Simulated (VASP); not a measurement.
# Bi2N2Cl (I4/mmm) in VASP: single point with PBEsol

Aim: the single point of Bi2N2Cl with PBEsol.

Program: VASP 6.6.1. These are calculated values, not measurements. Logs are shortened: lines on timing, memory, paths and dates and some standing lists are left out, and cuts for length are marked.

## (1) The cell of the first run

Symmetry: I4/mmm, No. 139, tetragonal system. Conventional cell: a = 3.921 Å, b = 3.921 Å, c = 12.198 Å, α = 90.00°, β = 90.00°, γ = 90.00°. Bi (site symmetry 4mm) has 4 N at 2.30 Å within 3.0 Å. Within 4.4 Å of Cl (site symmetry 4/mmm) lie 10 Bi at 3.33 to 4.25 Å and 8 N at 3.63 Å and 4 Cl at 3.92 Å. N (site symmetry -4m2) has 4 Bi at 2.30 Å and 4 N at 2.77 Å within 3.0 Å.

## (2) Single point, PBEsol

Contents of INCAR:

```
SYSTEM = Bi2N2Cl
  PREC = Accurate
  ENCUT = 520
  EDIFF = 1E-6
  ISMEAR = 0
  SIGMA = 0.1
  LREAL = .False.
  LASPH = .True.
  NELM = 100
  ALGO = Normal
  ISIF = 2
  LWAVE = .False.
  LCHARG = .False.
  GGA = PS
  NBANDS = 32
```

Contents of KPOINTS:

```
Automatic mesh
0
Gamma
  12 12 12
  0 0 0
```

Contents of POSCAR:

```
Bi2N2Cl
1.0
   -1.9606116282      1.9606116282      6.0991048028
    1.9606116282     -1.9606116282      6.0991048028
    1.9606116282      1.9606116282     -6.0991048028
Bi Cl N
2 1 2
Direct
    0.1515672024      0.1515672024      0.0000000000
    0.8484327976      0.8484327976      0.0000000000
    0.5000000000      0.5000000000      0.0000000000
    0.7500000000      0.2500000000      0.5000000000
    0.2500000000      0.7500000000      0.5000000000
```

Potentials or basis: VASP PAW PBE potentials, release 64 (Bi_d, Cl, N).

Launch:

```console
$ cat potpaw_PBE.64/Bi_d/POTCAR potpaw_PBE.64/Cl/POTCAR potpaw_PBE.64/N/POTCAR > POTCAR
$ mpirun -np 1 vasp_std > vasp.out
```

OUTCAR:

```text
SYSTEM = Bi2N2Cl
   PREC = Accurate
   ENCUT = 520
   EDIFF = 1E-6
   ISMEAR = 0
   LREAL = .False.
   LASPH = .True.
   NELM = 100
   ISIF = 2
   GGA = PS

 ion  position               nearest neighbor table
   1  0.152  0.152  0.000-   4 2.30   5 2.30   4 2.30   5 2.30   2 3.67   2 3.67   2 3.67   2 3.67
                             2 3.70
   2  0.848  0.848  0.000-   4 2.30   5 2.30   4 2.30   5 2.30   1 3.67   1 3.67   1 3.67   1 3.67
                             1 3.70
   3  0.500  0.500  0.000-
   4  0.750  0.250  0.500-   2 2.30   1 2.30   2 2.30   1 2.30
   5  0.250  0.750  0.500-   2 2.30   1 2.30   2 2.30   1 2.30

  LATTYP: Found a body centered tetragonal cell.
 ALAT       =     3.9212232564
 C/A-ratio  =     3.1108174179

  Lattice vectors:

 A1 = (  -1.9606116282,   1.9606116282,   6.0991048028)
 A2 = (   1.9606116282,  -1.9606116282,   6.0991048028)
 A3 = (   1.9606116282,   1.9606116282,  -6.0991048028)

Analysis of symmetry for initial positions (statically):
=====================================================================
 Subroutine PRICEL returns:
 Original cell was already a primitive cell.

 Routine SETGRP: Setting up the symmetry group for a
 body centered tetragonal supercell.

 Subroutine GETGRP returns: Found 16 space group operations
 (whereof 16 operations were pure point group operations)
 out of a pool of 16 trial point group operations.

The static configuration has the point symmetry D_4h.

Analysis of symmetry for dynamics (positions and initial velocities):
=====================================================================
 Subroutine PRICEL returns:
 Original cell was already a primitive cell.

 Routine SETGRP: Setting up the symmetry group for a
 body centered tetragonal supercell.

 Subroutine GETGRP returns: Found 16 space group operations
 (whereof 16 operations were pure point group operations)
 out of a pool of 16 trial point group operations.

The dynamic configuration has the point symmetry D_4h.

 Subroutine INISYM returns: Found 16 space group operations
 (whereof 16 operations are pure point group operations),
 and found     1 'primitive' translations

----------------------------------------------------------------------------------------

                                     Primitive cell

  volume of cell :      93.7798

  direct lattice vectors                    reciprocal lattice vectors
    -1.960611628  1.960611628  6.099104803     0.000000000  0.255022460  0.081979244
     1.960611628 -1.960611628  6.099104803     0.255022460  0.000000000  0.081979244
     1.960611628  1.960611628 -6.099104803     0.255022460  0.255022460  0.000000000

  length of vectors
     6.699781736  6.699781736  6.699781736     0.267875067  0.267875067  0.360656221

  position of ions in fractional coordinates (direct lattice)
     0.151567202  0.151567202  0.000000000
     0.848432798  0.848432798  0.000000000
     0.500000000  0.500000000  0.000000000
     0.750000000  0.250000000  0.500000000
     0.250000000  0.750000000  0.500000000

  ion indices of the primitive-cell ions
   primitive index   ion index
                 1           1
                 2           2
                 3           3
                 4           4
                 5           5

----------------------------------------------------------------------------------------

 KPOINTS: Automatic mesh

Automatic generation of k-mesh.
 Grid dimensions read from file:
 generate k-points for:   12   12   12

 Generating k-lattice:

  Cartesian coordinates                     Fractional coordinates (reciprocal lattice)
     0.000000000  0.021251872  0.006831604     0.083333333  0.000000000 -0.000000000
     0.021251872  0.000000000  0.006831604     0.000000000  0.083333333 -0.000000000
     0.021251872  0.021251872  0.000000000     0.000000000  0.000000000  0.083333333

  Length of vectors
     0.022322922  0.022322922  0.030054685

  Shift w.r.t. Gamma in fractional coordinates (k-lattice)
     0.000000000  0.000000000  0.000000000

 Subroutine IBZKPT returns following result:
 ===========================================

 Found    163 irreducible k-points:

 Following reciprocal coordinates:
            Coordinates               Weight
  0.000000  0.000000  0.000000      1.000000
  0.083333  0.000000 -0.000000      8.000000
  0.166667  0.000000 -0.000000      8.000000
  0.250000  0.000000  0.000000      8.000000
  0.333333  0.000000  0.000000      8.000000
  0.416667  0.000000 -0.000000      8.000000
[... 16 lines left out ...]
  0.500000  0.166667 -0.000000     16.000000
 -0.416667  0.166667  0.000000     16.000000
 [... further k-points ...]
   k-points           NKPTS =    163   k-points in BZ     NKDIM =    163   number of bands    NBANDS=     32
   number of dos      NEDOS =    301   number of ions     NIONS =      5
   total plane-waves  NPLWV = 125000
   dimension x,y,z NGX =    50 NGY =   50 NGZ =   50
   dimension x,y,z NGXF=   100 NGYF=  100 NGZF=  100
   ions per type =               2   1   2
   NGX,Y,Z   is equivalent  to a cutoff of  12.41, 12.41, 12.41 a.u.
   NGXF,Y,Z  is equivalent  to a cutoff of  24.81, 24.81, 24.81 a.u.
 SYSTEM =  Bi2N2Cl
   PREC   = accura    normal or accurate (medium, high low for compatibility)
   ISTART =      0    job   : 0-new  1-cont  2-samecut
   ICHARG =      2    charge: 1-file 2-atom 10-const
   ISPIN  =      1    spin polarized calculation?
   LNONCOLLINEAR =      F non collinear calculations
   LSORBIT =      F    spin-orbit coupling
   LASPH  =      T    aspherical Exc in radial PAW
   ENCUT  =  520.0 eV  38.22 Ry    6.18 a.u.  12.46 12.46 12.46*2*pi/ulx,y,z
   NELM   =    100;   NELMIN=  2; NELMDL= -5     # of ELM steps
   EDIFF  = 0.1E-05   stopping-criterion for ELM
   LREAL  =      F    real-space projection
   EDIFFG = 0.1E-04   stopping-criterion for IOM
   NSW    =      0    number of steps for IOM
   IBRION =     -1    ionic relax: 0-MD 1-quasi-New 2-CG
   NFREE  =      0    steps in history (QN), initial steepest desc. (CG)
   ISIF   =      2    stress and relaxation
   ISYM   =      2    0-nonsym 1-usesym 2-fastsym
   POTIM  = 0.5000    time-step for ionic-motion
   TEBEG  =    0.0;   TEEND  =   0.0 temperature during run
   PSTRESS=    0.0 pullay stress
   NELECT =      47.0000    total number of electrons
   NUPDOWN=      -1.0000    fix difference up-down
   EMIN   =  10.00;   EMAX   =-10.00  energy-range for DOS
   EFERMI =   0.00;   METHOD = LEGACY
   ISMEAR =     0;   SIGMA  =   0.10  broadening in eV -4-tet -1-fermi 0-gaus
   EFERMI_NEDOS =   21; number of points for ismear=-14 and -15
   IALGO  =     38    algorithm
   IMIX   =      4    mixing-type and parameters
     AMIX     =   0.40;   BMIX     =  1.00
     AMIX_MAG =   1.60;   BMIX_MAG =  1.00
  volume/ion in A,a.u.               =      18.76       126.57
  Fermi-wavevector in a.u.,A,eV,Ry     =   1.300382  2.457366 23.007371  1.690994
  Thomas-Fermi vector in A             =   2.431585
   LORBIT       =      0    0 simple, 1 ext, 2 COOP (PROOUT), +10 PAW based schemes
   GGA     = PS    functional components
   LHFCALC =     F    Hartree Fock is set to
   AEXX    =    0.0000 exact exchange contribution
   IVDW    =     0    specifies the selected vdW correction
   LEPSILON=     F    determine dielectric tensor
   LRPA    =     F    only Hartree local field effects (RPA)
 non-spin polarized calculation
 Gauss-broadening in eV      SIGMA  =   0.10
  energy-cutoff  :      520.00
  volume of cell :       93.78
 maximum number of plane-waves:      2555
 NGX is ok and might be reduce to    50
   NGX = 25   NGY = 25   NGZ = 25

 number of electron      47.0000002 magnetization

 Free energy of the ion-electron system (eV)
  ---------------------------------------------------
  ext. energy  EPLUGINS =         0.00000000
  ---------------------------------------------------
  free energy    TOTEN  =       -26.90133799 eV

  energy without entropy =      -26.88710555  energy(sigma->0) =      -26.89422177

 E-fermi :   5.7890     XC(G=0): -10.6011

 val. band max:        5.7886979403   @ k =  -0.4167   0.4167   0.0000
 cond. band min:       5.7936025871   @ k =   0.3333   0.1667   0.1667
 fundamental gap:      0.0049046468
 Fermi energy:         5.7890078917

 k-point     1 :       0.0000    0.0000    0.0000
  band No.  band energies     occupation
      1     -16.3292      2.00000
      2     -16.1988      2.00000
      3     -16.1988      2.00000
      4     -16.1905      2.00000
      5     -16.1549      2.00000
      6     -16.1484      2.00000
[... 24 lines left out ...]
     31      12.9095      0.00000
     32      14.2764      0.00000

 k-point     2 :       0.0833    0.0000   -0.0000
  band No.  band energies     occupation
      1     -16.3263      2.00000
      2     -16.1986      2.00000
      3     -16.1975      2.00000
      4     -16.1885      2.00000
      5     -16.1560      2.00000
      6     -16.1447      2.00000
[... 24 lines left out ...]
     31      13.0416      0.00000
     32      14.5536      0.00000

 k-point     3 :       0.1667    0.0000   -0.0000
  band No.  band energies     occupation
      1     -16.3188      2.00000
      2     -16.1978      2.00000
      3     -16.1938      2.00000
      4     -16.1859      2.00000
      5     -16.1550      2.00000
      6     -16.1504      2.00000
[... 24 lines left out ...]
     31      13.3947      0.00000
     32      15.1238      0.00000

 k-point     4 :       0.2500    0.0000    0.0000
  band No.  band energies     occupation
      1     -16.3081      2.00000
      2     -16.1965      2.00000
      3     -16.1946      2.00000
      4     -16.1862      2.00000
      5     -16.1612      2.00000
      6     -16.1552      2.00000
[... 654 lines left out ...]
     31      14.2697      0.00000
     32      15.4391      0.00000

 k-point    23 :       0.5000    0.1667   -0.0000
  band No.  band energies     occupation
      1     -16.2773      2.00000
      2     -16.2710      2.00000
      3     -16.1748      2.00000
      4     -16.1706      2.00000
      5     -16.1693      2.00000
      6     -16.1568      2.00000
[... 24 lines left out ...]
     31      14.1899      0.00000
     32      15.4816      0.00000

 k-point    24 :      -0.4167    0.1667    0.0000
  band No.  band energies     occupation
      1     -16.2862      2.00000
      2     -16.2580      2.00000
      3     -16.1767      2.00000
      4     -16.1693      2.00000
      5     -16.1652      2.00000
      6     -16.1595      2.00000
[... 24 lines left out ...]
     31      14.1794      0.00000
     32      15.5162      0.00000

 [... further k-points ...]
[... 5 lines left out ...]
  --------------------------------------------------------------------------------------
  -------------------------------------------------------------------------------------
  Total        0.0378919      0.0378919      0.0292407      0.0000000      0.0000000      0.0000000
  in kB        0.6473620      0.6473620      0.4995625      0.0000000      0.0000000      0.0000000
  external PRESSURE =       0.5980955 kB  Pullay stress =       0.0000000 kB

 VOLUME and BASIS-vectors are now :
 -----------------------------------------------------------------------------
  energy-cutoff  :      520.00
  volume of cell :       93.78
      direct lattice vectors                 reciprocal lattice vectors
    -1.960611628  1.960611628  6.099104803     0.000000000  0.255022460  0.081979244
     1.960611628 -1.960611628  6.099104803     0.255022460  0.000000000  0.081979244
     1.960611628  1.960611628 -6.099104803     0.255022460  0.255022460  0.000000000

 POSITION                                       TOTAL-FORCE (eV/Angst)
 -----------------------------------------------------------------------------------
      0.00000      0.00000      1.84885        -0.000000     -0.000000     -0.037733
      0.00000      0.00000     10.34936         0.000000      0.000000      0.037733
      0.00000      0.00000      6.09910         0.000000      0.000000      0.000000
     -0.00000      1.96061      3.04955         0.000000      0.000000      0.000000
      1.96061     -0.00000      3.04955         0.000000      0.000000      0.000000
 -----------------------------------------------------------------------------------
    total drift:                                0.000000      0.000000     -0.000000

  FREE ENERGIE OF THE ION-ELECTRON SYSTEM (eV)
  ---------------------------------------------------
  free  energy   TOTEN  =       -26.9013379856 eV

  energy  without entropy=      -26.8871055541  energy(sigma->0) =      -26.89422177
```

Wall time 13 min (1 thread of Intel Xeon Platinum 8488C (Sapphire Rapids), shared host); peak memory 0.64 GiB.

What came out:

| Property | Result |
| --- | --- |
| Free energy | -26.9013 eV |
| Pressure | 0.1 GPa |
| Largest force | 0.038 eV/Å |
| Band gap on the k mesh | zero (an odd number of electrons rules out a gap without spin polarisation) |

Forces in eV/Å, atoms in the order of the input:
```
Bi   0.000  0.000 -0.038
Bi   0.000  0.000  0.038
Cl   0.000  0.000  0.000
N    0.000  0.000  0.000
N    0.000  0.000  0.000
```

Caveat: the PAW data sets were made with another functional, which shifts forces and pressure a little; spin-orbit coupling is left out, which moves the levels of the heavy elements; an odd number of electrons without spin polarisation forces a metal; a magnetic or distorted state may lie lower.
